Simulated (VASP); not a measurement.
# CaFe2As2 (I4/mmm) in VASP: a series of runs, part 2 of 2

VASP 6.6.1. Earlier steps stand in the parts before.

## (4) Single point, PBEsol (volume scaled by 1.03, then relaxed in part)

INCAR reads:

```
SYSTEM = CaFe2As2
ALGO = Fast ; EDIFF = 1E-7
ENCUT = 520 ; GGA = PS
ISIF = 2 ; ISMEAR = 0
LASPH = .TRUE. ; LCHARG = .FALSE.
LREAL = .FALSE. ; LWAVE = .FALSE.
NBANDS = 26 ; NELM = 100
PREC = Accurate ; SIGMA = 0.1
```

KPOINTS reads:

```
k-points
0
G
  10 10 10
  0 0 0
```

POSCAR reads:

```
CaFe2As2
1.0
    0.0000000000      2.7960417441      5.1854961343
    2.7960393538      0.0000000000      5.1854961343
    2.7960393538      2.7960417441      0.0000000000
Ca Fe As
1 2 2
Direct
    0.5000000000      0.5000000000      0.5000000000
    0.2500000000      0.2500000000      0.2500000000
    0.7500000000      0.7500000000      0.7500000000
    0.8612567869      0.8612567869      0.1387432131
    0.1387432131      0.1387432131      0.8612567869
```

Potentials or basis: VASP PAW PBE potentials, release 64 (Ca_sv, Fe, As).

On the command line:

```
$ cat potpaw_PBE.64/Ca_sv/POTCAR potpaw_PBE.64/Fe/POTCAR potpaw_PBE.64/As/POTCAR > POTCAR
$ mpirun -np 1 vasp_std > vasp.out
```

OUTCAR:

```text
SYSTEM = CaFe2As2
   EDIFF = 1E-7
   ENCUT = 520
   GGA = PS
   ISIF = 2
   ISMEAR = 0
   LASPH = .TRUE.
   LREAL = .FALSE.
   NELM = 100
   PREC = Accurate

 ion  position               nearest neighbor table
   1  0.500  0.500  0.500-
   2  0.250  0.250  0.250-   4 2.29   4 2.29   5 2.29   5 2.29   3 2.80   3 2.80   3 2.80   3 2.80

   3  0.750  0.750  0.750-   4 2.29   4 2.29   5 2.29   5 2.29   2 2.80   2 2.80   2 2.80   2 2.80

   4  0.861  0.861  0.139-   3 2.29   3 2.29   2 2.29   2 2.29   5 2.88
[... 904 lines left out ...]
  -------------------------------------------------------------------------------------
  Total       -1.0599805     -1.0599823     -1.1423731      0.0000000     -0.0000000     -0.0000000
  in kB      -20.9460053    -20.9460411    -22.5741440      0.0000000     -0.0000000     -0.0000000
  external PRESSURE =     -21.4887301 kB  Pullay stress =       0.0000000 kB

 VOLUME and BASIS-vectors are now :
 -----------------------------------------------------------------------------
  energy-cutoff  :      520.00
  volume of cell :       81.08
      direct lattice vectors                 reciprocal lattice vectors
     0.000000000  2.796041744  5.185496134    -0.178824379  0.178824226  0.096422789
     2.796039354  0.000000000  5.185496134     0.178824379 -0.178824226  0.096422789
     2.796039354  2.796041744  0.000000000     0.178824379  0.178824226 -0.096422789

 POSITION                                       TOTAL-FORCE (eV/Angst)
 -----------------------------------------------------------------------------------
      2.79604      2.79604      5.18550        -0.000000      0.000000      0.000000
      1.39802      1.39802      2.59275         0.000000     -0.000000      0.000000
      4.19406      4.19406      7.77824        -0.000000      0.000000      0.000000
      2.79604      2.79604      8.93209        -0.000000      0.000000      0.047838
      2.79604      2.79604      1.43890        -0.000000      0.000000     -0.047838
 -----------------------------------------------------------------------------------
    total drift:                               -0.000000      0.000000      0.000000

  FREE ENERGIE OF THE ION-ELECTRON SYSTEM (eV)
  ---------------------------------------------------
  free  energy   TOTEN  =       -33.2106892399 eV

  energy  without entropy=      -33.1997382502  energy(sigma->0) =      -33.20521375
```

stdout:

```text
[... 56 lines left out ...]
 num prob  num prob  num prob  num prob  num prob  num prob  num prob  num prob  num prob  num prob  num prob  num prob  num prob  num prob  num prob  num prob  num prob  num prob  num prob  num prob  num prob  num prob  num prob  num prob  num prob  num prob  num prob  num prob  num prob  num prob  num prob  num prob  nu
```

Wall time 9.9 min (1 thread of Oxide Virtual Turin-like, shared host); peak memory 0.38 GiB.

Results:

| Property | Result |
| --- | --- |
| Free energy | -33.2107 eV |
| Pressure | -2.1 GPa |
| Largest force | 0.048 eV/Å |
| Band gap on the k mesh | zero (band 18 reaches 6.67 eV, above the bottom of band 19 at 5.58 eV) |

Forces in eV/Å, atoms in the order of the input:
```
Ca   0.000  0.000  0.000
Fe   0.000  0.000  0.000
Fe   0.000  0.000  0.000
As   0.000  0.000  0.048
As   0.000  0.000 -0.048
```

Caveat: the PAW data sets were made with another functional, which shifts forces and pressure a little.

## (5) Single point, PBEsol (volume scaled by 1.06, then relaxed in part)

INCAR reads:

```
SYSTEM = CaFe2As2
  PREC = Accurate
  ENCUT = 520
  EDIFF = 1E-6
  ISMEAR = 0
  SIGMA = 0.1
  LREAL = .False.
  LASPH = .True.
  NELM = 100
  ALGO = Fast
  ISIF = 2
  LWAVE = .False.
  LCHARG = .False.
  GGA = PS
  NBANDS = 26
```

KPOINTS reads:

```
Automatic mesh
0
Gamma
  10 10 10
  0 0 0
```

POSCAR reads:

```
CaFe2As2
1.0
    0.0000000000      2.8091411882      5.2868714555
    2.8091411882      0.0000000000      5.2868714555
    2.8091411882      2.8091411882      0.0000000000
Ca Fe As
1 2 2
Direct
    0.5000000000      0.5000000000      0.5000000000
    0.2500000000      0.2500000000      0.2500000000
    0.7500000000      0.7500000000      0.7500000000
    0.8592020067      0.8592020067      0.1407979933
    0.1407979933      0.1407979933      0.8592020067
```

On the command line:

```
$ cat potpaw_PBE.64/Ca_sv/POTCAR potpaw_PBE.64/Fe/POTCAR potpaw_PBE.64/As/POTCAR > POTCAR
$ mpirun -np 1 vasp_std > vasp.out
```

Wall time 6.7 min (1 thread of Oxide Virtual Turin-like, shared host); peak memory 0.38 GiB.

Results (log left out):

```
Free energy            : -33.1602 eV
Pressure               : -4.3 GPa
Largest force          : 0.051 eV/Å
Band gap on the k mesh : zero (band 18 reaches 6.43 eV, above the bottom of band 19 at 5.35 eV)
```

Forces on the atoms (eV/Å):
```
Ca   0.000  0.000  0.000
Fe   0.000  0.000  0.000
Fe   0.000  0.000  0.000
As   0.000  0.000  0.051
As   0.000  0.000 -0.051
```

Stress tensor (GPa, compression positive):
```
-4.20  0.00  0.00
 0.00 -4.20  0.00
 0.00  0.00 -4.35
```

Levels at points of the mesh, in eV from the Fermi level:
```tsv
k point	band 14	band 15	band 16	band 17	band 18	band 19	band 20	band 21	band 22	band 23
(0.00, 0.00, 0.00)	-0.72	-0.65	-0.28	-0.21	-0.21	0.43	0.77	2.24	2.24	2.64
(0.50, 0.00, 0.00)	-1.37	-1.23	-1.22	-0.77	-0.52	0.89	1.35	1.47	2.20	3.21
(0.50, 0.50, 0.00)	-1.30	-0.27	-0.08	-0.08	0.26	0.43	1.01	1.75	2.99	2.99
(0.50, 0.00, 0.50)	-1.75	-1.55	-0.82	-0.69	-0.43	-0.42	0.14	0.63	0.72	3.83
```

Caveat: the PAW data sets were made with another functional, which shifts forces and pressure a little.

## (6) The runs side by side

| cell | further INCAR settings | gap on the mesh (eV) | pressure (GPa) | largest force (eV/Å) |
| --- | --- | --- | --- | --- |
| a = 5.642, b = 5.642, c = 3.873 Å, angles 69.9, 69.9, 40.1°, 5 atoms | ALGO = Fast; EDIFF = 1e-06; NBANDS = 26 | none | 8.3 | 0.04 |
| a = 5.721, b = 5.721, c = 3.904 Å, angles 70.0, 70.0, 39.9°, 5 atoms | ALGO = Fast; EDIFF = 1e-06; NBANDS = 26 | none | 4.0 | 0.04 |
| a = 5.891, b = 5.891, c = 3.954 Å, angles 70.4, 70.4, 39.2°, 5 atoms | ALGO = Fast; EDIFF = 1e-07; NBANDS = 26 | none | -2.1 | 0.05 |
| a = 5.987, b = 5.987, c = 3.973 Å, angles 70.6, 70.6, 38.8°, 5 atoms | ALGO = Fast; EDIFF = 1e-06; NBANDS = 26 | none | -4.3 | 0.05 |

Alike in all rows: task single point; level PBEsol; potentials or basis VASP PAW PBE potentials, release 64 (Ca_sv, Fe, As); no spin polarisation; k mesh 10 × 10 × 10; cutoff (eV) 520; smearing gaussian 0.1 eV.

Caveats: the PAW data sets were made with another functional, which shifts forces and pressure a little.

Total energies depend on the potentials used, so only differences within one code and one set of settings carry meaning.
